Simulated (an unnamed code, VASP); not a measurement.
**Cross-check of CaS (Oldhamite) between VASP and the unnamed code**

One calculation is typed for both programs; each brings its own data sets. How far apart do they land? The cell is taken from a series of runs on this material, whose earlier steps may have relaxed, scaled, displaced or heated it; both programs get it as it stands.

Calculated with the unnamed code; plane waves, with VASP 6.6.1 beside it; PBEsol with D3(BJ).

### Step 1. The structure

The structure is cubic, space group Fm-3m (No. 225). The conventional cell has a = 5.686 Å, b = 5.686 Å, c = 5.686 Å, α = 90.00°, β = 90.00°, γ = 90.00°. Nearest to Ca lie 6 S at 2.84 Å. Nearest to S lie 6 Ca at 2.84 Å. Farther neighbours and most contacts between anions are not listed.

Coordinates:

```cif
data_structure
_symmetry_space_group_name_H-M 'P 1'
_symmetry_Int_Tables_number 1
_cell_length_a 4.0206
_cell_length_b 4.0206
_cell_length_c 4.0206
_cell_angle_alpha 60.000
_cell_angle_beta 60.000
_cell_angle_gamma 60.000
_cell_volume 45.96
loop_
_atom_site_label
_atom_site_type_symbol
_atom_site_fract_x
_atom_site_fract_y
_atom_site_fract_z
_atom_site_occupancy
Ca1 Ca 0.00000 0.00000 0.00000 1
S2 S 0.50000 0.50000 0.50000 1
```

### Step 2. The unnamed code: relaxation of cell and atoms, PBEsol with D3(BJ)

The unnamed code runs on its default PAW (the set named soft_2) files.

The relaxed volume is the usual yardstick between codes: in a stiff, nearly cubic crystal its relative difference is about their pressure difference at one cell divided by the bulk modulus.

input.yaml

```yaml
crystal:
  lattice:
    - [0.0, 2.843, 2.843]
    - [2.843, 0.0, 2.843]
    - [2.843, 2.843, 0.0]
  atoms:
    - { symbol: Ca, position: [0.0, 0.0, 0.0] }
    - { symbol: S, position: [0.5, 0.5, 0.5] }
kpoints:
  mp_grid: { grid: [8, 8, 8] }
hamiltonian:
  xc: pbesol
  dispersion: d3bj
scf:
  occupations: { method: gaussian, width: 0.02 }
output:
  forces: true
  stress: true
  eigenvalues: true
relax:
  adjacent_minimum: "off"
  f_tol: 0.005
  max_steps: 60
  cell: { stress_tol: 0.03 }
```

Command:

```
$ dft run input.yaml --threads 4 --pin off --max-ram 8192MiB --backend cpu --events-out ev --progress --plain --runs-dir out
```

Numbers of over 12 decimals in the logs are rounded to 6 here.

Output:

```text
Engine: dft, x86_64-unknown-linux-gnu
Pseudopotentials: kind: paw
Pseudopotential: Ca, paw, valence charge 10, recommended cutoff 420 eV (normal), Ca.paw
Pseudopotential: S, paw, valence charge 6, recommended cutoff 420 eV (normal), S.paw
Functional definition: PBEsol
  exchange = pbesol_x
  correlation = pbesol_c
Crystal: 2 atoms, lattice volume = 45.958 Å³
Basis set: ecut = 420 eV, 893 PW (Γ), exchange–correlation on 54×54×54 points (8 copies of the dense FFT grid, shifted against one another)
Bands: 12, of which v1, the nominal top of the filled ones, is band 8 counted from 1 (7 counted from 0)
Symmetry: 48 space group operations
Space group: Fm-3m (ITA 225), of the structure as read, at distance tolerance 3.6e-5 Å
k-points: 29 of 512
Non-local potential: Ca, projectors of the file, l = 0: 3, l = 1: 2, l = 2: 2
Non-local potential: S, projectors of the file, l = 0: 2, l = 1: 2, l = 2: 2
PAW form: soft (Blöchl's): semilocal exchange-correlation on the pseudo side does not see the compensation charge
PAW frozen core: Ca, regenerated for the run's functional, and the local potential with it (the file was generated under x = pbe(κ = 0.804, μ = 0.219515), c = pbe(β = 0.066725))
PAW frozen core: S, regenerated for the run's functional, and the local potential with it (the file was generated under x = pbe(κ = 0.804, μ = 0.219515), c = pbe(β = 0.066725))
PAW one-centre angular grid: Ca, 110 points (default); XC on 64 Gauss nodes
PAW one-centre angular grid: S, 110 points (default); XC on 64 Gauss nodes
Initial density: superposition of atomic densities (neutral atoms: chi_scale 0, normalization atom), corrected by the library's trained network
Initial wavefunctions: pseudopotential atomic-orbital guess
Functional: x = pbesol(κ = 0.804, μ = 0.123457), c = pbesol(β = 0.046)
SCF iter   1: F=—  HF=-2683.679776 eV  |F-HF|=—  |Δ(HF+E_count)|=         —  Δρ=4.14e-3  dr2=1.27e-2  ethr=1.77e-3  ⟨swp⟩=7.4  Hψ=2472  notcnv=0
preconditioner: auto → none  [insulator: Δε(μ)=2.141 eV  Ē_g=16.191 eV  σ=0.020 eV  W_gap=1.00  n_scr=14 (ndim 8)  ℏωp=20.5 eV  f_vac=0.000  D(μ)=0.00/eV (n_scr^D=0)  ε∞_Penn≈2.6]
SCF iter   2: F=—  HF=-2683.675407 eV  |F-HF|=—  |Δ(HF+E_count)|=   4.37e-3  Δρ=1.19e-3  dr2=4.23e-4  ethr=7.95e-5  ⟨swp⟩=2.1  Hψ=792  notcnv=0
SCF iter   3: F=—  HF=-2683.675362 eV  |F-HF|=—  |Δ(HF+E_count)|=   4.54e-5  Δρ=4.94e-4  dr2=8.43e-5  ethr=2.64e-6  ⟨swp⟩=2.0  Hψ=662  notcnv=0
SCF iter   4: F=—  HF=-2683.675389 eV  |F-HF|=—  |Δ(HF+E_count)|=   2.79e-5  Δρ=1.37e-4  dr2=4.40e-6  ethr=5.27e-7  ⟨swp⟩=2.0  Hψ=428  notcnv=0
iter 5 did not close the SCF: its close was put off for the readings that it lacked (scf_convergence_deferred on its scf_iter line)
SCF iter   5: F=-2683.675390 eV  HF=-2683.675391 eV  |F-HF|=3.12e-8  |Δ(HF+E_count)|=   1.10e-6  Δρ=1.00e-5  dr2=5.55e-8  ethr=2.75e-8  ⟨swp⟩=2.0  Hψ=458  notcnv=0
SCF iter   6: F=-2683.675391 eV  HF=-2683.675391 eV  |F-HF|=5.83e-10  |Δ(HF+E_count)|=   2.63e-9  Δρ=2.17e-6  dr2=1.66e-9  ethr=3.47e-10  ⟨swp⟩=2.5  Hψ=1209  notcnv=0
SCF 1 converged in 6 iterations: F = -2683.675391 eV  dr2 = 1.66e-9
  greatest PAW one-centre occupation: 0.995 electrons in one spin orbital (limit 2), on the Ca atom at site 0 (counted from 0), in its partial waves of l = 0
relax step   1: F+E_penalty+E_count = -2683.67539050 eV  Δ(F+E_penalty+E_count) = +0.000e0 eV  max|allowed force component| = 5.916e-30 eV/Å  Δτ_max = 0.0000 Å  P = -3.895 GPa  Ω = 45.958 Å³  (6 SCF iters, dr2 threshold 1.00e-7 eV, accepted)
[...]
relax step   2: F+E_penalty+E_count = -2683.70096734 eV  Δ(F+E_penalty+E_count) = -2.558e-2 eV  max|allowed force component| = 2.136e-30 eV/Å  Δτ_max = 0.0000 Å  P = +2.691 GPa  Ω = 41.409 Å³  energy of the carried Pulay correction = +5.208e-5 eV  (5 SCF iters, dr2 threshold 2.00e-7 eV, accepted)
[...]
relax step   3: F+E_penalty+E_count = -2683.71359518 eV  Δ(F+E_penalty+E_count) = -1.263e-2 eV  max|allowed force component| = 2.482e-30 eV/Å  Δτ_max = 0.0000 Å  P = -0.266 GPa  Ω = 43.154 Å³  energy of the carried Pulay correction = +3.147e-5 eV  (5 SCF iters, dr2 threshold 2.00e-7 eV, accepted)
[...]
relax step   4: F+E_penalty+E_count = -2683.71374052 eV  Δ(F+E_penalty+E_count) = -1.453e-4 eV  max|allowed force component| = 4.010e-30 eV/Å  Δτ_max = 0.0000 Å  P = -0.015 GPa  Ω = 42.991 Å³  energy of the carried Pulay correction = +3.336e-5 eV  (4 SCF iters, dr2 threshold 1.77e-7 eV, accepted)
[...]
relax step   5: F+E_penalty+E_count = -2683.71371172 eV  Δ(F+E_penalty+E_count) = +2.880e-5 eV  max|allowed force component| = 2.136e-30 eV/Å  Δτ_max = 0.0000 Å  P = -0.015 GPa  Ω = 42.991 Å³  stress off target by 1.52e-2 GPa  SCF on the basis re-selected at this cell (its energy is not comparable with the rows above)  (8 SCF iters)
basis re-selected at this cell: Δ(F+E_penalty+E_count) = +2.880e-5 eV, ΔP = -0.000 GPa vs the last step (what re-selecting the basis moved, of the pressure what is left beyond the Pulay correction that the steps carried, after the strain that the cell walked since its last selection, with what the two solves' SCF thresholds leave and, on support functions, any second-order correction that the steps lacked; it is no m [...]
SCF converged after 8 iterations
Free energy (F): -2683.713712 eV
Harris-Foulkes:  -2683.713712 eV  (|F-HF|=9.09e-13)
Internal energy: -2683.713712 eV  (E = F + TS)
E sigma→0 (E₀):  -2683.713712 eV
Fermi energy:    7.682879 eV
--- Per-component energies (eV) ---
  E_band       = -122.071371
  E_kinetic    = 387.829663
  E_local      = -792.196334  (includes V_loc(G=0)·N_el)
  E_nonlocal   = 93.073759
  E_hartree    = 259.743840
  E_xc         = -233.961270
  E_vxc        = -260.366806  (∫ρ·V_xc dr)
  E_paw        = -1421.092585  (= ΣΔE_a)
  E_vpaw       = -69.899328  (= ΣTr[D̂ρ^β])
  E_aug_tail   = -0.000004  (compensation charges beyond the density's cutoff)
  E_ewald      = -976.618443
  E_disp       = -0.673082  (pairwise vdW)
  E_core_change = 0.180744  (= ΣΔE_core)
  E_smearing   = -0.000000  (= −TS)
  E_closure    = 0.000000  (closes the sum)
  Σ components = -2683.713712   (vs F -2683.713712, Δ=0.00e0)
--- Forces (eV/Å), atoms counted from 1 ---
  atom   1  Ca    -0.00000000     0.00000000     0.00000000
  atom   2  S      0.00000000    -0.00000000     0.00000000
  max |Σ_I F_I| component: 3.09e-30 eV/Å
--- Stress (GPa, compression-positive) ---
       -0.015191      -0.000000      -0.000000
       -0.000000      -0.015191      -0.000000
       -0.000000      -0.000000      -0.015191
  P = ⅓ Tr σ = -0.0152 GPa (-0.152 kbar)
--- Band table (eV; the first three rows and the last of 29) ---
  k-point 0: bands = [... 4 lower, -4.9151, 6.6563, 6.6563, 6.6563, 10.7097, 10.7097, 10.7097, 11.0904]
  k-point 1: bands = [... 4 lower, -4.7839, 5.9293, 6.3902, 6.3902, 10.7431, 10.9649, 10.9649, 11.8639]
  k-point 2: bands = [... 4 lower, -4.4501, 4.6507, 5.8798, 5.8798, 10.8762, 11.6107, 11.6107, 13.0106]
  k-point 28: bands = [... 4 lower, -4.0433, 4.6994, 4.6994, 4.9283, 11.4666, 11.4666, 12.7983, 13.3633]
--- Relaxed structure (4 steps of the walk, 4 accepted, 1 SCFs on fresh bases) ---
  F+E_penalty+E_count = -2683.71371172 eV   max|allowed force component| = 2.136e-30 eV/Å   (the final SCF, on the basis selected at the relaxed cell)
  cell:  # Å, volume = 42.9911 Å³
    - [0, 2.780458, 2.780458]
    - [2.780458, 0, 2.780458]
    - [2.780458, 2.780458, 0]
  atoms:
    - { symbol: Ca, position: [0, 0, 0] }
    - { symbol: S, position: [0.5, 0.5, 0.5] }
```

Wall time 1.4 s (4 threads of Intel Xeon 6975P-C (Granite Rapids), shared host); peak memory 0.38 GiB.

### Step 3. VASP: relaxation of cell and atoms, PBEsol with D3(BJ)

The same cell, functional, mesh and smearing now go to VASP, with its own data sets.

Lines of VASP's logs that name or quote its potential files are left out.

INCAR

```
SYSTEM = CaS
ALGO = Normal
EDIFF = 1E-6
EDIFFG = -0.005
ENCUT = 600
GGA = PS
IBRION = 2
ISIF = 3
ISMEAR = 0
IVDW = 12
LASPH = .True.
LCHARG = .False.
LREAL = .False.
LWAVE = .False.
NELM = 80
NSW = 80
PREC = Accurate
SIGMA = 0.02
```

POSCAR

```
CaS
1.0
    0.0000000000      2.8430000000      2.8430000000
    2.8430000000      0.0000000000      2.8430000000
    2.8430000000      2.8430000000      0.0000000000
Ca S
1 1
Direct
    0.0000000000      0.0000000000      0.0000000000
    0.5000000000      0.5000000000      0.5000000000
```

KPOINTS

```
k-points
0
Gamma
  8 8 8
  0 0 0
```

The projector-augmented-wave data sets are Ca_sv and S (PBE family, release 64).

Command:

```
$ mpirun -np 1 vasp_std > vasp.out
```

Output:

```text
[banner, memory and clock lines left out]
POSCAR found type information on POSCAR CaS
 POSCAR found :  2 types and       2 ions
|                                                                             |
|                                                                             |
|     You enforced a specific xc type in the INCAR file but a different       |
|     [... a line on the potential file left out ...]
|     I HOPE YOU KNOW WHAT YOU ARE DOING!                                     |
|                                                                             |

 LDA part: xc-table for (Slater+PW92), standard interpolation
 POSCAR, INCAR and KPOINTS ok, starting setup
 FFT: planning ... GRIDC
 FFT: planning ... GRID_SOFT
 FFT: planning ... GRID
 WAVECAR not read
 entering main loop
N       E                     dE             d eps       ncg     rms          rms(c)
DAV:   1     0.117763280348E+03    0.11776E+03   -0.85627E+03   696   0.141E+03
DAV:   2    -0.478763577153E+01   -0.12255E+03   -0.11732E+03   772   0.299E+02
DAV:   3    -0.108558706240E+02   -0.60682E+01   -0.60175E+01   924   0.633E+01
DAV:   4    -0.111381772879E+02   -0.28231E+00   -0.28197E+00  1228   0.124E+01
DAV:   5    -0.111425325364E+02   -0.43552E-02   -0.43549E-02   884   0.132E+00    0.486E+00
DAV:   6    -0.109239492528E+02    0.21858E+00   -0.52672E-01   860   0.390E+00    0.320E+00
DAV:   7    -0.109110987881E+02    0.12850E-01   -0.12373E-01  1112   0.236E+00    0.141E+00
DAV:   8    -0.109124082308E+02   -0.13094E-02   -0.15712E-02   836   0.119E+00    0.128E-01
DAV:   9    -0.109123584332E+02    0.49798E-04   -0.13601E-03   872   0.321E-01    0.914E-02
DAV:  10    -0.109125035999E+02   -0.14517E-03   -0.32071E-04  1072   0.152E-01    0.221E-02
DAV:  11    -0.109125085777E+02   -0.49778E-05   -0.74180E-05   912   0.933E-02    0.136E-02
DAV:  12    -0.109125080095E+02    0.56823E-06   -0.63025E-06   920   0.198E-02
   1 F= -.11540484E+02 E0= -.11540484E+02  d E =-.115405E+02
       N       E                     dE             d eps       ncg     rms          rms(c)
DAV:   1    -0.114271960965E+02   -0.51469E+00   -0.14811E+01   760   0.413E+01    0.520E+00
DAV:   2    -0.109995635362E+02    0.42763E+00   -0.10316E+00   760   0.111E+01    0.213E+00
DAV:   3    -0.108826720217E+02    0.11689E+00   -0.50723E-01  1216   0.659E+00    0.104E+00
DAV:   4    -0.108880213530E+02   -0.53493E-02   -0.11034E-02   896   0.122E+00    0.547E-01
DAV:   5    -0.108923090024E+02   -0.42876E-02   -0.16774E-02  1124   0.463E-01    0.110E-01
DAV:   6    -0.108922092323E+02    0.99770E-04   -0.19596E-04   824   0.126E-01    0.772E-02
DAV:   7    -0.108921243550E+02    0.84877E-04   -0.27128E-04  1116   0.104E-01    0.275E-02
DAV:   8    -0.108921191664E+02    0.51886E-05   -0.11442E-05  1016   0.340E-02    0.815E-03
DAV:   9    -0.108921186016E+02    0.56486E-06   -0.10426E-06   600   0.121E-02
   2 F= -.11572393E+02 E0= -.11572393E+02  d E =-.319089E-01
       N       E                     dE             d eps       ncg     rms          rms(c)
DAV:   1    -0.109215850946E+02   -0.29466E-01   -0.51477E-01   748   0.802E+00    0.869E-01
DAV:   2    -0.109083266683E+02    0.13258E-01   -0.38190E-02   836   0.199E+00    0.415E-01
DAV:   3    -0.109038791341E+02    0.44475E-02   -0.19528E-02  1180   0.132E+00    0.162E-01
DAV:   4    -0.109040162038E+02   -0.13707E-03   -0.47664E-04   864   0.267E-01    0.986E-02
DAV:   5    -0.109041539640E+02   -0.13776E-03   -0.58518E-04  1136   0.102E-01    0.200E-02
DAV:   6    -0.109041529843E+02    0.97976E-06   -0.16915E-05  1212   0.305E-02    0.848E-03
DAV:   7    -0.109041519004E+02    0.10839E-05   -0.37568E-06  1096   0.101E-02    0.275E-03
DAV:   8    -0.109041515177E+02    0.38263E-06   -0.12864E-07   508   0.362E-03
   3 F= -.11574315E+02 E0= -.11574315E+02  d E =-.338301E-01
[... lines that VASP prints between these steps are left out, but for these:]
 reached required accuracy - stopping structural energy minimisation
```

Hardware: 1 MPI rank of an x86-64 processor (model not recorded), shared host.

OUTCAR, selected parts (step 3):

```text
 ion  position               nearest neighbor table
   1  0.000  0.000  0.000-   2 2.84   2 2.84   2 2.84   2 2.84   2 2.84   2 2.84
   2  0.500  0.500  0.500-   1 2.84   1 2.84   1 2.84   1 2.84   1 2.84   1 2.84

----------------------------------------------------------------------------------------

  volume of cell :      45.9579

  direct lattice vectors                    reciprocal lattice vectors
     0.000000000  2.843000000  2.843000000    -0.175870559  0.175870559  0.175870559
     2.843000000  0.000000000  2.843000000     0.175870559 -0.175870559  0.175870559
     2.843000000  2.843000000  0.000000000     0.175870559  0.175870559 -0.175870559

 Following reciprocal coordinates:
            Coordinates               Weight
  0.000000  0.000000  0.000000      1.000000
  0.125000  0.000000  0.000000      8.000000
  0.250000  0.000000  0.000000      8.000000
  0.375000  0.000000  0.000000      8.000000
  0.500000  0.000000  0.000000      4.000000
  0.125000  0.125000  0.000000      6.000000
  0.250000  0.125000  0.000000     24.000000
  0.375000  0.125000  0.000000     24.000000
  0.500000  0.125000  0.000000     24.000000
 -0.375000  0.125000  0.000000     24.000000
 -0.250000  0.125000  0.000000     24.000000
 -0.125000  0.125000  0.000000     12.000000
  0.250000  0.250000  0.000000      6.000000
  0.375000  0.250000  0.000000     24.000000
  0.500000  0.250000  0.000000     24.000000
 -0.375000  0.250000  0.000000     24.000000
 -0.250000  0.250000  0.000000     12.000000
  0.375000  0.375000  0.000000      6.000000
[...]
2     -16.9129      2.00000
      3     -16.7300      2.00000
      4     -16.7200      2.00000
      5      -7.4663      2.00000
      6      -0.0383      2.00000
      7       1.6840      2.00000
      8       1.8835      2.00000
      9       7.9728      0.00000
     10       9.3285      0.00000
     11       9.5982      0.00000
     12       9.7685      0.00000

 k-point    10 :      -0.3750    0.1250    0.0000
  band No.  band energies     occupation
      1     -35.6068      2.00000
      2     -16.9031      2.00000
      3     -16.7355      2.00000
      4     -16.7129      2.00000
      5      -7.5067      2.00000
      6       0.0548      2.00000
      7       1.7684      2.00000
      8       1.8595      2.00000
      9       8.1135      0.00000
     10       9.0257      0.00000
     11       9.3368      0.00000
     12       9.9519      0.00000

 k-point    11 :      -0.2500    0.1250    0.0000
  band No.  band energies     occupation
      1     -35.6116      2.00000
      2     -16.8446      2.00000
      3     -16.7309      2.00000
      4     -16.7034      2.00000
      5      -7.7779      2.00000
      6       0.7111      2.00000
      7       2.0924      2.00000
      8       2.1370      2.00000
      9       7.6200      0.00000
     10       8.1969      0.00000
     11       8.9399      0.00000
     12       9.0700      0.00000

 k-point    12 :      -0.1250    0.1250    0.0000
  band No.  band energies     occupation
      1     -35.6176      2.00000
      2     -16.7731      2.00000
      3     -16.7156      2.00000
      4     -16.6972      2.00000
      5      -8.0970      2.00000
      6       1.6513      2.00000
      7       2.5037      2.00000
      8       2.6414      2.00000
      9       7.3762      0.00000
     10       7.6090      0.00000
     11       8.0772      0.00000
     12       8.1837      0.00000

 [... further k-points ...]

------------------------ aborting loop because EDIFF is reached ----------------------------------------

 Edisp (eV)   -0.67016

 E8    (eV) :    -0.4472

  FORCE on cell =-STRESS in cart. coord.  units (eV):
  Direction    XX          YY          ZZ          XY          YZ          ZX
  --------------------------------------------------------------------------------------
  augment     8.81440     8.81440     8.81440    -0.00000    -0.00000    -0.00000
  -------------------------------------------------------------------------------------
  Total       0.00214     0.00214     0.00214    -0.00000     0.00000    -0.00000
  in kB       0.07951     0.07951     0.07951    -0.00000     0.00000    -0.00000
  external pressure =        0.08 kB  Pullay stress =        0.00 kB

 VOLUME and BASIS-vectors are now :
 -----------------------------------------------------------------------------
  energy-cutoff  :      600.00
  volume of cell :       43.16
      direct lattice vectors                 reciprocal lattice vectors
     0.000000000  2.784085529  2.784085529    -0.179592184  0.179592184  0.179592184
     2.784085529 -0.000000000  2.784085529     0.179592184 -0.179592184  0.179592184
     2.784085529  2.784085529 -0.000000000     0.179592184  0.179592184 -0.179592184

 POSITION                                       TOTAL-FORCE (eV/Angst)
 -----------------------------------------------------------------------------------
      0.00000      0.00000      0.00000        -0.000000     -0.000000      0.000000
      2.78409      2.78409      2.78409         0.000000      0.000000     -0.000000
 -----------------------------------------------------------------------------------
    total drift:                                0.000000     -0.000000     -0.000000

  FREE ENERGIE OF THE ION-ELECTRON SYSTEM (eV)
  ---------------------------------------------------
  free  energy   TOTEN  =       -11.5743145285 eV

  energy  without entropy=      -11.5743145285  energy(sigma->0) =      -11.57431453

 reached required accuracy - stopping structural energy minimisation

[... 12 further parts left out ...]
```

### Step 4. Side by side

Known differences besides the potentials themselves: the cutoff is 420 eV in the unnamed code and 600 eV in VASP; the unnamed code makes its cores anew for this functional, VASP keeps those of its PBE data sets; the unnamed code adds a Pulay correction to the stress that steers its cell, VASP none. Total energies have different zeros and are not compared.

Compared:

```
                                         quantity  unnamed  VASP  difference
                                      volume (Å³)   42.99  43.16     -0.39 %
edge a after relaxation, in the typed setting (Å)   3.932  3.937     -0.13 %
```

### Step 5. What came out

```
difference in volume (relaxation of cell and atoms, PBEsol with D3(BJ)) : -0.39 %
```

The difference in volume is -0.39 % (relaxation of cell and atoms, PBEsol with D3(BJ)), within the 1.2 % picked in this series as the mark of a large difference, as far as the stopping tolerances let one tell. Such differences can come from data sets, numerical settings and the points named under the comparisons, not from the functional's error against experiment.

[Lines on the potential files, build, host, timing and source positions are cut from VASP's logs without a mark.]

[Logs are printed without paths, hosts, clocks, repeated set-up lines and the standing remarks that a program may print on its own settings, such as how far it seeks lower states.]

[Hosts, paths, dates, database ids (printed as entryN), source tags and the programs' standing remarks are cut or masked in the printed files.]

[VASP runs that did not converge can be left out without a line of their own.]
